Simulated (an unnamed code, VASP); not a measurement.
# Sn8F31 (V_F1): VASP beside the unnamed code

One calculation is typed for both programs; each brings its own data sets. How far apart do they land? The cell is taken from a series of runs on this material, whose earlier steps may have relaxed, scaled, displaced or heated it; both programs get it as it stands.

Main program and level: unnamed code; plane waves, with VASP 6.6.1 beside it; PBE0 form with 39.1 % exact exchange.

**1. Set-up**

The cell holds 39 atoms: 8 Sn and 31 F. Its edges and angles: a = 9.486 Å, b = 9.486 Å, c = 9.486 Å, α = 129.6°, β = 129.6°, γ = 74.1°. It derives from SnF4 (SnF4 (I4/mmm)). Nearest the centre at fractional (0.376, 0.376, 0.500): Sn8 at 2.01 Å, F35 at 2.70 Å, F21 at 2.73 Å, F11 at 2.73 Å, F30 at 2.74 Å, F10 at 2.74 Å, F31 at 2.74 Å, F23 at 2.75 Å. The cell carries charge −1.

As a file:

```
Sn F
1.0
    -4.04133    4.04133    7.57054
     4.04133   -4.04133    7.57054
     4.04133    4.04133   -7.57054
Sn F
8 31
Cartesian
  4.0186 4.0214 7.5469
  2.0117 2.0219 11.3388
  2.0111 -1.9802 3.8013
  -0.0129 4.0197 7.5471
  -2.0100 2.0207 3.8014
  4.0168 -0.0100 7.5510
  4.0275 4.0300 -0.0187
  2.0328 2.0633 3.9168
  0.0098 0.0163 5.6631
  0.0587 2.0071 -0.0058
  2.0038 0.0685 -0.0048
  0.0439 0.0542 1.8662
  6.0537 -0.0181 3.7777
  -0.0274 6.0661 3.7709
  2.0059 2.0094 -1.9001
  2.0181 -2.0179 9.4491
  2.0022 -0.0188 3.7675
  0.0076 2.0234 11.3352
  2.0133 -1.9824 5.7302
  4.0012 0.0128 5.6620
  3.9603 2.0056 -0.0171
  6.0444 0.0358 0.0374
  3.9598 0.0698 1.8663
  -2.0289 2.0360 9.4491
  2.0116 0.0170 11.3294
  -0.0480 2.0002 3.7788
  -2.0133 2.0316 5.7302
  0.0095 4.0057 5.6574
  0.0234 6.0477 0.0464
  2.0024 3.9686 -0.0189
  0.0765 3.9535 1.8702
  4.0027 4.0095 5.6569
  -0.0385 2.0051 7.6280
  2.0021 -0.0245 7.6365
  3.9222 3.9328 1.8709
  2.0088 2.0189 9.4304
  2.0011 4.1394 3.8082
  4.1097 1.9995 3.7985
  2.0164 2.0276 5.8573
```

**2. The unnamed code: single point, PBE0 form with 39.1 % exact exchange**

The unnamed code runs on its default PAW (the set named soft_2) files.

A single point takes one fixed geometry, so differences don't come from the geometry; what else differs is listed under the comparison.

The input, input.yaml:

```yaml
crystal:
  checkpoint: "../qm1.relax.run"
  host: checkpoint
total_charge: -1
basis:
  ecutwfc: 420
  xc_grid: 2
hamiltonian:
  xc: { preset: pbe0, exx: 0.391 }
kpoints:
  mp_grid: { grid: [1, 1, 1] }
scf:
  occupations: { method: fixed }
  max_iter: 60
output:
  forces: true
  charged_corrections:
    epsilon: 2.56
    static_epsilon: [12.48, 12.48, 4.33]
    defect_position: [0.37568, 0.37568, 0.5]
  eigenvalues: true
  eigenstates: { localisation: true }
  populations: true
checkpoint:
  write: "../qm1.hyb.run"
  compress: false
  write_wavefunctions: false
  write_every: 100000
```

On the command line:

```
$ dft run input.yaml --threads 4 --pin off --max-ram 9420MiB --backend cpu --events-out ev --progress --plain --runs-dir out
```

Numbers of over 12 decimals in the logs are rounded to 6 here.

What it wrote:

```text
crystal.checkpoint: the structure is that of <dir>, a `relax` run, at its step 5: its result, under lda at a charge of -1 e; 39 atoms read, 0 with a starting moment; this deck's functional is {"exchange":"pbe","correlation":"pbe","exx":{"coeff":0.391,"omega":null}}; no density is read with it (checkpoint.read); crystal.structure_sha256 for this input is
Engine: dft, aarch64-unknown-linux-gnu
Pseudopotentials: kind: paw
Pseudopotential: Sn, paw, valence charge 14, recommended cutoff 420 eV (normal), Sn.paw
Pseudopotential: F, paw, valence charge 7, recommended cutoff 420 eV (normal), F.paw
Functional definition: unnamed
  parameter a_1 = 0.391
  exchange = (1 - a_1)*pbe_x + a_1*exact_x
  correlation = pbe_c
davidson cushion auto → on  (no smearing: the cushion is to keep the highest requested band from converging to the state above it; pin scf.eigensolver.cushion to override)
Crystal: 39 atoms, lattice volume = 494.579 Å³
Basis set: ecut = 420 eV, 9669 PW (Γ), exchange–correlation on 128×128×128 points (8 copies of the dense FFT grid, shifted against one another)
Bands: 204, of which v1, the nominal top of the filled ones, is band 165 counted from 1 (164 counted from 0)
Symmetry: 1 space group operations
Space group: P1 (ITA 1), of the structure as read, at distance tolerance 7.9e-5 Å
k-points: 1
Non-local potential: Sn, projectors of the file, l = 0: 2, l = 1: 2, l = 2: 2, l = 3: 2
Non-local potential: F, projectors of the file, l = 0: 2, l = 1: 2, l = 2: 1
PAW form: soft (Blöchl's): semilocal exchange-correlation on the pseudo side does not see the compensation charge
PAW frozen core: Sn, regenerated for the run's functional, and the local potential with it (the file was generated under x = pbe(κ = 0.804, μ = 0.219515), c = pbe(β = 0.066725))
PAW frozen core: F, regenerated for the run's functional, and the local potential with it (the file was generated under x = pbe(κ = 0.804, μ = 0.219515), c = pbe(β = 0.066725))
PAW one-centre angular grid: Sn, 590 points (default); XC on 64 Gauss nodes
PAW one-centre angular grid: F, 110 points (default); XC on 64 Gauss nodes
Initial density: superposition of atomic densities (neutral atoms scaled as one to the charged cell's electrons: chi_scale 0, normalization atom), corrected by the library's trained network
Initial wavefunctions: pseudopotential atomic-orbital guess
Functional: x = pbe(κ = 0.804, μ = 0.219515), c = pbe(β = 0.066725), warm-up for x = 0.609 pbe(κ = 0.804, μ = 0.219515) + 0.391 exact, c = pbe(β = 0.066725)
SCF iter   1: F=—  HF=-73250.957595 eV  |F-HF|=—  |Δ(HF+E_count)|=         —  Δρ=1.46e-2  dr2=1.83e0  ethr=1.77e-3  ⟨swp⟩=10.0  Hψ=941  notcnv=0
preconditioner: auto → none  [insulator: Δε(μ)=2.038 eV  Ē_g=20.513 eV  n_scr=130 (ndim 8)  ℏωp=30.3 eV  f_vac=0.089]
SCF iter   2: F=—  HF=-73250.711361 eV  |F-HF|=—  |Δ(HF+E_count)|=   2.46e-1  Δρ=1.09e-2  dr2=1.27e0  ethr=5.54e-4  ⟨swp⟩=7.0  Hψ=582  notcnv=0
iter 3 solved again at ethr=2.34e-5 eV; its pass at ethr=3.86e-4 eV (dr2=7.73e-2 eV) is discarded
SCF iter   3: F=—  HF=-73250.456673 eV  |F-HF|=—  |Δ(HF+E_count)|=   2.55e-1  Δρ=3.86e-3  dr2=7.73e-2  ethr=2.34e-5  ⟨swp⟩=4.0  Hψ=944  notcnv=0
SCF iter   4: F=—  HF=-73250.438270 eV  |F-HF|=—  |Δ(HF+E_count)|=   1.84e-2  Δρ=1.49e-3  dr2=5.81e-3  ethr=2.34e-5  ⟨swp⟩=3.0  Hψ=462  notcnv=0
SCF iter   5: F=—  HF=-73250.436989 eV  |F-HF|=—  |Δ(HF+E_count)|=   1.28e-3  Δρ=4.38e-4  dr2=1.40e-3  ethr=1.76e-6  ⟨swp⟩=4.0  Hψ=557  notcnv=0
SCF iter   6: F=-73250.436630 eV  HF=-73250.436694 eV  |F-HF|=6.41e-5  |Δ(HF+E_count)|=   2.94e-4  Δρ=1.68e-4  dr2=8.66e-5  ethr=4.24e-7  ⟨swp⟩=3.0  Hψ=490  notcnv=0
SCF 1 stopped early in 6 iterations: F = -73250.436630 eV  dr2 = 8.66e-5
  greatest PAW one-centre occupation: 0.997 electrons in one spin orbital (limit 2), on the Sn atom at site 9 (counted from 0), in its partial waves of l = 2
Initial density: handed on by an earlier stage of this run
Initial wavefunctions: those handed on with the density
Functional: x = 0.609 pbe(κ = 0.804, μ = 0.219515) + 0.391 exact, c = pbe(β = 0.066725)
Exchange kernel: α = 0.3910, full range, Wigner–Seitz truncation, v(0) = 2163.6638 eV·Å³, q-mesh 1×1×1, nearest image of the exchange supercell L = 8.08 Å, pair-density grid 40×40×40, without the augmentation charges, whose exchange is taken in its separable form (sized by the pseudopotential files, 48×54×48 at the most)
Frozen-core exchange: fock
SCF iter   1: F=—  HF=-73290.940315 eV  |F-HF|=—  |Δ(HF+E_count)|=         —  Δρ=1.44e-2  dr2=9.99e-1  ethr=2.62e-7  ⟨swp⟩=8.0  Hψ=1201  notcnv=0
preconditioner: auto → none  [insulator: Δε(μ)=3.497 eV  Ē_g=26.508 eV  n_scr=130 (ndim 8)  ℏωp=30.3 eV  f_vac=0.087]
[...]
SCF 3 converged in 7 iterations: F = -73291.123256 eV  dr2 = 5.64e-10
  Residual-converged pass: ⟨swp⟩=3.0  Hψ=426  notcnv=0  max |occ|·‖R‖ = 1.9e-6 eV (tolerance 2.0e-6 eV)  dr2=5.63e-10  dr2_onsite=7.59e-11  max |Δocc| = 0.0e0
hybrid outer 2: dexx = +4.396e-5 eV, tail = 1.19e-6 eV, Δε = 1.29e-2 eV (about 3.92e-4 eV left of the loop's levels), ΔF = 3.02e-2 eV/Å (tail 4.13e-3)
Exchange kernel: α = 0.3910, full range, Wigner–Seitz truncation, v(0) = 2163.6638 eV·Å³, q-mesh 1×1×1, nearest image of the exchange supercell L = 8.08 Å, pair-density grid 40×40×40, without the augmentation charges, whose exchange is taken in its separable form (sized by the pseudopotential files, 48×54×48 at the most)
Frozen-core exchange: fock
SCF iter   1: F=—  HF=-73291.123259 eV  |F-HF|=—  |Δ(HF+E_count)|=         —  Δρ=8.23e-6  dr2=9.59e-8  ethr=1.80e-9  ⟨swp⟩=5.0  Hψ=537  notcnv=0
SCF iter   2: F=-73291.123259 eV  HF=-73291.123259 eV  |F-HF|=1.16e-8  |Δ(HF+E_count)|=   1.12e-8  Δρ=3.37e-6  dr2=1.99e-8  ethr=2.66e-11  ⟨swp⟩=6.0  Hψ=643  notcnv=0
SCF 4 converged in 2 iterations: F = -73291.123259 eV  dr2 = 1.99e-8
  Residual-converged pass: ⟨swp⟩=3.0  Hψ=432  notcnv=0  max |occ|·‖R‖ = 2.0e-6 eV (tolerance 2.3e-6 eV)  dr2=2.01e-8  dr2_onsite=2.35e-9  max |Δocc| = 0.0e0
hybrid outer 3: dexx = +5.811e-8 eV, tail = 4.51e-8 eV, Δε = 2.37e-4 eV (about 5.82e-5 eV left of the loop's levels), ΔF = 2.30e-3 eV/Å (tail 9.37e-4)
the search or the solves at the SCF's close seem to have found levels that the self-consistency loop had missed (the run counts 1). By its estimate they hold under 1e-12 electrons; where the run keeps them, the occupations were computed again with them
WARN: the filled states extend beyond the cell (their overlap across the Brillouin zone is 0.388, against 0 in a metal and nearly 1 for localised states). With one k-point a hybrid's gap, moments and forces can then be wrong. Use a denser k-mesh, or a larger cell for a defect
hybrid SCF converged: 3 outer / 17 inner (+6 warm-up), last move |dexx| = 5.81e-8 eV, tail = 4.51e-8 eV
Stability not checked: this state was not tested for a lower state beside it, because the functional holds exact exchange (a hybrid, or Hartree-Fock), whose exchange loop this test does not read (fock_operator; see scf.lower_state_search)
Free energy (F): -73291.123259 eV
Frozen-core exchange: fock
Harris-Foulkes:  -73291.123259 eV  (|F-HF|=1.16e-8)
Internal energy: -73291.123259 eV  (E = F + TS)
E sigma→0 (E₀):  -73291.123259 eV
Fermi energy:    5.101226 eV
--- Per-component energies (eV) ---
  E_band       = -3539.385022
  E_kinetic    = 8012.823441
  E_local      = -26269.154558  (includes V_loc(G=0)·N_el)
  E_nonlocal   = 1976.672673
  E_hartree    = 11585.221866
  E_xc         = -3506.752619
  E_vxc        = -2510.965778  (∫ρ·V_xc dr)
  E_exx        = -1977.670015  (= α·E_x^exact, valence–valence)
  E_paw        = -39505.349020  (= ΣΔE_a)
  E_vpaw       = -3963.924430  (= ΣTr[D̂ρ^β])
  E_aug_tail   = 0.063637  (compensation charges beyond the density's cutoff)
  E_ewald      = -23608.968666
  E_core_change = 1.989992  (= ΣΔE_core)
  E_smearing   = -0.000000  (= −TS)
  E_closure    = 0.000010  (closes the sum)
  E_deformation_potential = -12.789783  (in the stress; not in F)
  Σ components = -73291.123259   (vs F -73291.123259, Δ=0.00e0)
--- Forces (eV/Å), atoms counted from 1 ---
  atom   1  Sn     0.02557282     0.02314674     0.08363891
  atom   2  F     -0.03130092    -0.03313005     0.58004907
  atom   3  F     -0.02605983    -0.00143827    -0.01525501
  atom   4  F     -0.00395057    -0.02989686    -0.01075570
  atom   5  F     -0.05870531    -0.06253743    -0.59670759
  atom   6  Sn    -0.00028424     0.00113294    -0.02313650
  atom   7  F      0.00269674    -0.21394432    -0.00497661
  atom   8  F     -0.21291003     0.00478405     0.00329469
  atom   9  F      0.00328210     0.00352750    -0.46191403
  atom  10  Sn    -0.00534078    -0.00862596    -0.09361219
  atom  11  F      0.00120637     0.00194873     0.28984603
  atom  12  F      0.00010018    -1.06301374     0.13649125
  atom  13  F      0.19885243     0.00609732     0.00516488
  atom  14  F      0.00442809    -0.00220783    -0.26365858
  atom  15  Sn    -0.02657911     0.02830567     0.09053288
  atom  16  F      0.03016490    -0.03063702     0.58065513
  atom  17  F      0.01849390     0.00292069    -0.00877256
  atom  18  F      0.01143512    -0.02007936    -0.01986254
  atom  19  F      0.06470699    -0.07257054    -0.59865476
  atom  20  Sn    -0.00492945    -0.01207479    -0.09164669
  atom  21  F      0.00172106     0.00162392     0.28811228
  atom  22  F      0.00310696     0.19504082     0.01058484
  atom  23  F     -1.06624836     0.00040492     0.13226981
  atom  24  F      0.00136051     0.00129247    -0.26571927
[...]
atom  32  F      0.00842239     0.01445152    -0.02960579
  atom  33  F      0.00427947     0.00173819    -0.03469537
  atom  34  F      0.09199859     0.08516170    -0.60459896
  atom  35  Sn    -0.00128002     0.00486746    -0.67636441
  atom  36  F      0.00077915     0.00206492     0.46177668
  atom  37  F     -0.00337599     1.06817335     0.12787006
  atom  38  F      1.06816266    -0.00339642     0.12892777
  atom  39  F     -0.00300270    -0.00487256     0.14778253
  max |Σ_I F_I| component: 6.70e-5 eV/Å
--- Charged-cell corrections in eV (Makov–Payne, q = -1.000 e, ε = 2.560 of the electrons, [12.480, 12.480, 4.330] with the ions) ---
  F (periodic)     = -73291.123259  (uncorrected; the corrections below are reported, never added to it)
  E_corr1          = +1.023071  (monopole, q²α_M/2εL)
  F Makov-Payne    = n/a  (the rows are of the electrons' constant alone; dft place-levels tells what screens the charge)
  no potential alignment in this run, which stands beside a crystal: run the host's input off dft write-host-input, and read the two finished runs by dft place-levels (neither reads a slab, a wire or a sheet, whose cell leaves a vacuum)
--- Band table (eV) ---
  k-point 0: bands = [... 161 lower, -0.1635, -0.0163, -0.0155, 5.1012, 8.4850, 10.0722, 10.8047, 10.8072, ... 35 higher]
--- Löwdin populations: 39 sites ---
  site symbol       q [e]
     0     Sn     11.7565
     1      F      7.5406
     2      F      7.5212
     3      F      7.5210
     4      F      7.5448
     5     Sn     11.7692
     6      F      7.5200
     7      F      7.5201
     8      F      7.5669
     9     Sn     11.8313
    10      F      7.5861
    11      F      7.5100
    12      F      7.5204
    13      F      7.5877
    14     Sn     11.7567
    15      F      7.5404
    16      F      7.5215
    17      F      7.5109
    18      F      7.5451
    19     Sn     11.8312
    20      F      7.5862
    21      F      7.5204
    22      F      7.5102
    23      F      7.5877
[...]
31      F      7.5102
    32      F      7.5100
    33      F      7.5452
    34     Sn     12.5085
    35      F      7.5693
    36      F      7.5107
    37      F      7.5107
    38      F      7.5967
  spilling = 0.004122 (of n_electrons = 330.000000)
```

It took 48 s on 4 threads of Arm Neoverse V2, shared host; peak memory 1.1 GiB.

In the SCF lines HF is the Harris–Foulkes energy and dr2 the Hartree energy of the density residual, in eV; the loop may stop once dr2 is under the threshold and the program's other checks hold. Hψ counts applications of the Hamiltonian.

[end of part 1 of 2]

[Lines on the potential files, build, host, timing and source positions are cut from VASP's logs without a mark.]

[Logs are printed without paths, hosts, clocks, repeated set-up lines and the standing remarks that a program may print on its own settings, such as how far it seeks lower states.]

[Hosts, paths, dates, database ids (printed as entryN), source tags and the programs' standing remarks are cut or masked in the printed files.]

[VASP runs that did not converge can be left out without a line of their own.]
